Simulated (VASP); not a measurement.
# Nb3B4 (P-43m) in VASP: a series of runs, part 2 of 3

VASP 6.6.1.

## (3) Relaxation of cell and atoms, PBE (species swapped into the Ge3As4 type (P-43m, No. 215))

INCAR

```
ALGO     = Fast           # electronic algorithm
EDIFF    = 1E-7           # SCF threshold, eV
EDIFFG   = -0.01          # ionic threshold
ENCUT    = 600            # plane-wave cutoff, eV
GGA      = PE             # functional
IBRION   = 2              # ionic algorithm
ISIF     = 3              # what is computed and relaxed
ISMEAR   = 0              # smearing method
LASPH    = True           # aspherical terms in the spheres
LCHARG   = False          # write CHGCAR
LREAL    = False          # projectors in reciprocal space
LWAVE    = False          # write WAVECAR
NELM     = 100            # most SCF steps
NSW      = 100            # ionic steps
PREC     = Accurate       # precision mode
SIGMA    = 0.1            # smearing width, eV
```

KPOINTS

```
k-points
0
Gamma
  8 8 8
```

POSCAR

```
Nb3B4
1.0
    4.4033454796      0.0000000000      0.0000000000
    0.0000000000      4.4033454796      0.0000000000
    0.0000000000      0.0000000000      4.4033454796
Nb B
3 4
Direct
    0.0000000000      0.0000000000      0.5000000000
    0.5000000000      0.0000000000      0.0000000000
    0.0000000000      0.5000000000      0.0000000000
    0.6390435182      0.6390435182      0.6390435182
    0.3609564818      0.3609564818      0.6390435182
    0.3609564818      0.6390435182      0.3609564818
    0.6390435182      0.3609564818      0.3609564818
```

Potentials or basis: VASP PAW PBE potentials, release 64 (Nb_sv, B).

Launch:

```
cat potpaw_PBE.64/Nb_sv/POTCAR potpaw_PBE.64/B/POTCAR > POTCAR
mpirun -np 1 vasp_std > vasp.out
```

OUTCAR:

```text
EDIFF = 1E-7
   EDIFFG = -0.01
   ENCUT = 600
   GGA = PE
   IBRION = 2
   ISIF = 3
   ISMEAR = 0
   LASPH = True
   LREAL = False
   NELM = 100
   NSW = 100
   PREC = Accurate

 ion  position               nearest neighbor table
   1  0.000  0.000  0.500-   4 2.33   5 2.33   6 2.33   7 2.33
   2  0.500  0.000  0.000-   4 2.33   5 2.33   6 2.33   7 2.33
   3  0.000  0.500  0.000-   4 2.33   5 2.33   6 2.33   7 2.33
   4  0.639  0.639  0.639-   5 1.73   6 1.73   7 1.73   1 2.33   2 2.33   3 2.33
   5  0.361  0.361  0.639-   4 1.73   6 1.73   7 1.73   1 2.33   2 2.33   3 2.33
   6  0.361  0.639  0.361-   4 1.73   5 1.73   7 1.73   1 2.33   2 2.33   3 2.33
   7  0.639  0.361  0.361-   4 1.73   5 1.73   6 1.73   1 2.33   2 2.33   3 2.33

  LATTYP: Found a simple cubic cell.
 ALAT       =     4.4033454796

  Lattice vectors:

 A1 = (   4.4033454796,   0.0000000000,   0.0000000000)
 A2 = (   0.0000000000,   4.4033454796,   0.0000000000)
 A3 = (   0.0000000000,   0.0000000000,   4.4033454796)

Analysis of symmetry for initial positions (statically):
=====================================================================
 Subroutine PRICEL returns:
 Original cell was already a primitive cell.

 Routine SETGRP: Setting up the symmetry group for a
 simple cubic supercell.

 Subroutine GETGRP returns: Found 24 space group operations
 (whereof 24 operations were pure point group operations)
 out of a pool of 48 trial point group operations.

The static configuration has the point symmetry T_d .

Analysis of symmetry for dynamics (positions and initial velocities):
=====================================================================
 Subroutine PRICEL returns:
 Original cell was already a primitive cell.

 Routine SETGRP: Setting up the symmetry group for a
 simple cubic supercell.

 Subroutine GETGRP returns: Found 24 space group operations
 (whereof 24 operations were pure point group operations)
 out of a pool of 48 trial point group operations.

The dynamic configuration has the point symmetry T_d .

 Subroutine INISYM returns: Found 24 space group operations
 (whereof 24 operations are pure point group operations),
 and found     1 'primitive' translations

----------------------------------------------------------------------------------------

                                     Primitive cell

  volume of cell :      85.3785

  direct lattice vectors                    reciprocal lattice vectors
     4.403345480  0.000000000  0.000000000     0.227100055  0.000000000  0.000000000
     0.000000000  4.403345480  0.000000000     0.000000000  0.227100055  0.000000000
     0.000000000  0.000000000  4.403345480     0.000000000  0.000000000  0.227100055

  length of vectors
     4.403345480  4.403345480  4.403345480     0.227100055  0.227100055  0.227100055

  position of ions in fractional coordinates (direct lattice)
     0.000000000  0.000000000  0.500000000
     0.500000000  0.000000000  0.000000000
     0.000000000  0.500000000  0.000000000
     0.639043518  0.639043518  0.639043518
     0.360956482  0.360956482  0.639043518
     0.360956482  0.639043518  0.360956482
     0.639043518  0.360956482  0.360956482

  ion indices of the primitive-cell ions
   primitive index   ion index
[... 62 lines left out ...]
   number of dos      NEDOS =    301   number of ions     NIONS =      7
   total plane-waves  NPLWV =  46656
   dimension x,y,z NGX =    36 NGY =   36 NGZ =   36
   dimension x,y,z NGXF=    72 NGYF=   72 NGZF=   72
   ions per type =               3   4
   NGX,Y,Z   is equivalent  to a cutoff of  13.59, 13.59, 13.59 a.u.
   NGXF,Y,Z  is equivalent  to a cutoff of  27.18, 27.18, 27.18 a.u.
 SYSTEM =  unknown system
   PREC   = accura    normal or accurate (medium, high low for compatibility)
   ISTART =      0    job   : 0-new  1-cont  2-samecut
   ICHARG =      2    charge: 1-file 2-atom 10-const
   ISPIN  =      1    spin polarized calculation?
   LNONCOLLINEAR =      F non collinear calculations
   LSORBIT =      F    spin-orbit coupling
   LASPH  =      T    aspherical Exc in radial PAW
   ENCUT  =  600.0 eV  44.10 Ry    6.64 a.u.   8.79  8.79  8.79*2*pi/ulx,y,z
   NELM   =    100;   NELMIN=  2; NELMDL= -5     # of ELM steps
   EDIFF  = 0.1E-06   stopping-criterion for ELM
   LREAL  =      F    real-space projection
   EDIFFG = -.1E-01   stopping-criterion for IOM
   NSW    =    100    number of steps for IOM
   IBRION =      2    ionic relax: 0-MD 1-quasi-New 2-CG
   NFREE  =      1    steps in history (QN), initial steepest desc. (CG)
   ISIF   =      3    stress and relaxation
   ISYM   =      2    0-nonsym 1-usesym 2-fastsym
   POTIM  = 0.5000    time-step for ionic-motion
   TEBEG  =    0.0;   TEEND  =   0.0 temperature during run
   PSTRESS=    0.0 pullay stress
   NELECT =      51.0000    total number of electrons
   NUPDOWN=      -1.0000    fix difference up-down
   EMIN   =  10.00;   EMAX   =-10.00  energy-range for DOS
   EFERMI =   0.00;   METHOD = LEGACY
   ISMEAR =     0;   SIGMA  =   0.10  broadening in eV -4-tet -1-fermi 0-gaus
   EFERMI_NEDOS =   21; number of points for ismear=-14 and -15
   IALGO  =     68    algorithm
   IMIX   =      4    mixing-type and parameters
     AMIX     =   0.40;   BMIX     =  1.00
     AMIX_MAG =   1.60;   BMIX_MAG =  1.00
  volume/ion in A,a.u.               =      12.20        82.31
  Fermi-wavevector in a.u.,A,eV,Ry     =   1.378739  2.605439 25.863612  1.900922
  Thomas-Fermi vector in A             =   2.503773
   LORBIT       =      0    0 simple, 1 ext, 2 COOP (PROOUT), +10 PAW based schemes
   GGA     = PE    functional components
   LHFCALC =     F    Hartree Fock is set to
   AEXX    =    0.0000 exact exchange contribution
   IVDW    =     0    specifies the selected vdW correction
   LEPSILON=     F    determine dielectric tensor
   LRPA    =     F    only Hartree local field effects (RPA)
 conjugate gradient relaxation of ions
 non-spin polarized calculation
 RMM-DIIS sequential band-by-band and
 Gauss-broadening in eV      SIGMA  =   0.10
  energy-cutoff  :      600.00
  volume of cell :       85.38
 maximum number of plane-waves:      2897
 NGX is ok and might be reduce to    36
   NGX = 17   NGY = 17   NGZ = 17

--------------------------------------- Ionic step        1  -------------------------------------------

 number of electron      50.9999999 magnetization

 Free energy of the ion-electron system (eV)
  ---------------------------------------------------
  ext. energy  EPLUGINS =         0.00000000
  ---------------------------------------------------
  free energy    TOTEN  =       -54.95000295 eV

  energy without entropy =      -54.90787636  energy(sigma->0) =      -54.92893966

------------------------ aborting loop because EDIFF is reached ----------------------------------------

  FORCE on cell =-STRESS in cart. coord.  units (eV):
  Direction    XX          YY          ZZ          XY          YZ          ZX
  --------------------------------------------------------------------------------------
  -------------------------------------------------------------------------------------
  Total       -0.1997445     -0.1997445     -0.1997445      0.0000000      0.0000000     -0.0000000
  in kB       -3.7483239     -3.7483239     -3.7483239      0.0000000      0.0000000     -0.0000000
  external PRESSURE =      -3.7483239 kB  Pullay stress =       0.0000000 kB
[... 69 lines left out ...]
--------------------------------------- Ionic step        3  -------------------------------------------

 number of electron      50.9999999 magnetization

 Free energy of the ion-electron system (eV)
  ---------------------------------------------------
  ext. energy  EPLUGINS =         0.00000000
  ---------------------------------------------------
  free energy    TOTEN  =       -54.95024797 eV

  energy without entropy =      -54.90811292  energy(sigma->0) =      -54.92918045

 E-fermi :   9.4244     XC(G=0): -12.1108

 val. band max:        9.4169584939   @ k =   0.2500   0.1250   0.1250
 cond. band min:       9.4251295295   @ k =   0.5000   0.3750   0.2500
 fundamental gap:      0.0081710356
 Fermi energy:         9.4243811329

 k-point     1 :       0.0000    0.0000    0.0000
  band No.  band energies     occupation
      1     -45.4626      2.00000
      2     -45.3441      2.00000
      3     -45.3441      2.00000
      4     -21.7752      2.00000
      5     -21.7752      2.00000
      6     -21.7752      2.00000
[... 781 lines left out ...]
     29      10.0993      0.00000
     30      10.9581      0.00000

 [... further k-points ...]

------------------------ aborting loop because EDIFF is reached ----------------------------------------

  FORCE on cell =-STRESS in cart. coord.  units (eV):
  Direction    XX          YY          ZZ          XY          YZ          ZX
  --------------------------------------------------------------------------------------
  -------------------------------------------------------------------------------------
  Total        0.0101422      0.0101422      0.0101422      0.0000000      0.0000000      0.0000000
  in kB        0.1907320      0.1907320      0.1907320      0.0000000      0.0000000      0.0000000
  external PRESSURE =       0.1907320 kB  Pullay stress =       0.0000000 kB
[... 22 lines left out ...]
  FREE ENERGIE OF THE ION-ELECTRON SYSTEM (eV)
  ---------------------------------------------------
  free  energy   TOTEN  =       -54.9502479733 eV

  energy  without entropy=      -54.9081129200  energy(sigma->0) =      -54.92918045

 reached required accuracy - stopping structural energy minimisation
```

Wall time 13 min (1 thread of AMD EPYC 7R43 (Zen 3), shared host); peak memory 0.23 GiB.

Results:

* Free energy: -54.9502 eV
* Relaxed volume: 12.17 Å³/atom
* Relaxed cell: a = 4.400 Å, b = 4.400 Å, c = 4.400 Å, α = 90.00°, β = 90.00°, γ = 90.00°
* Space group after relaxing (to 0.05 Å): P-43m (No. 215)
* Energy gained by relaxing: 0.0 meV/atom
* Ionic steps: 3
* Pressure after relaxing: 0.0 GPa
* Largest force after relaxing: 0.005 eV/Å
* Band gap on the k mesh: none (metal or under the smearing width)

Forces in eV/Å, atoms in the order of the input:
```
Nb   0.000  0.000  0.000
Nb   0.000  0.000  0.000
Nb   0.000  0.000  0.000
B    0.003  0.003  0.003
B   -0.003 -0.003  0.003
B   -0.003  0.003 -0.003
B    0.003 -0.003 -0.003
```

The path:
```csv
step,energy change (eV),largest force (eV/Å),pressure (GPa),volume (Å³)
1,0.0000,0.0244,-0.37,85.38
2,0.0000,0.0128,0.40,85.03
3,-0.0002,0.0051,0.02,85.20
```

Final structure:
```yaml
crystal:
  lattice:
    - [4.40021, 0.00000, 0.00000]
    - [0.00000, 4.40021, 0.00000]
    - [0.00000, 0.00000, 4.40021]
  atoms:
    - { symbol: Nb, position: [0.00000, 0.00000, 0.50000] }
    - { symbol: Nb, position: [0.50000, 0.00000, 0.00000] }
    - { symbol: Nb, position: [0.00000, 0.50000, 0.00000] }
    - { symbol: B, position: [0.63912, 0.63912, 0.63912] }
    - { symbol: B, position: [0.36088, 0.36088, 0.63912] }
    - { symbol: B, position: [0.36088, 0.63912, 0.36088] }
    - { symbol: B, position: [0.63912, 0.36088, 0.36088] }
```

(Continued in part 3 of 3.)
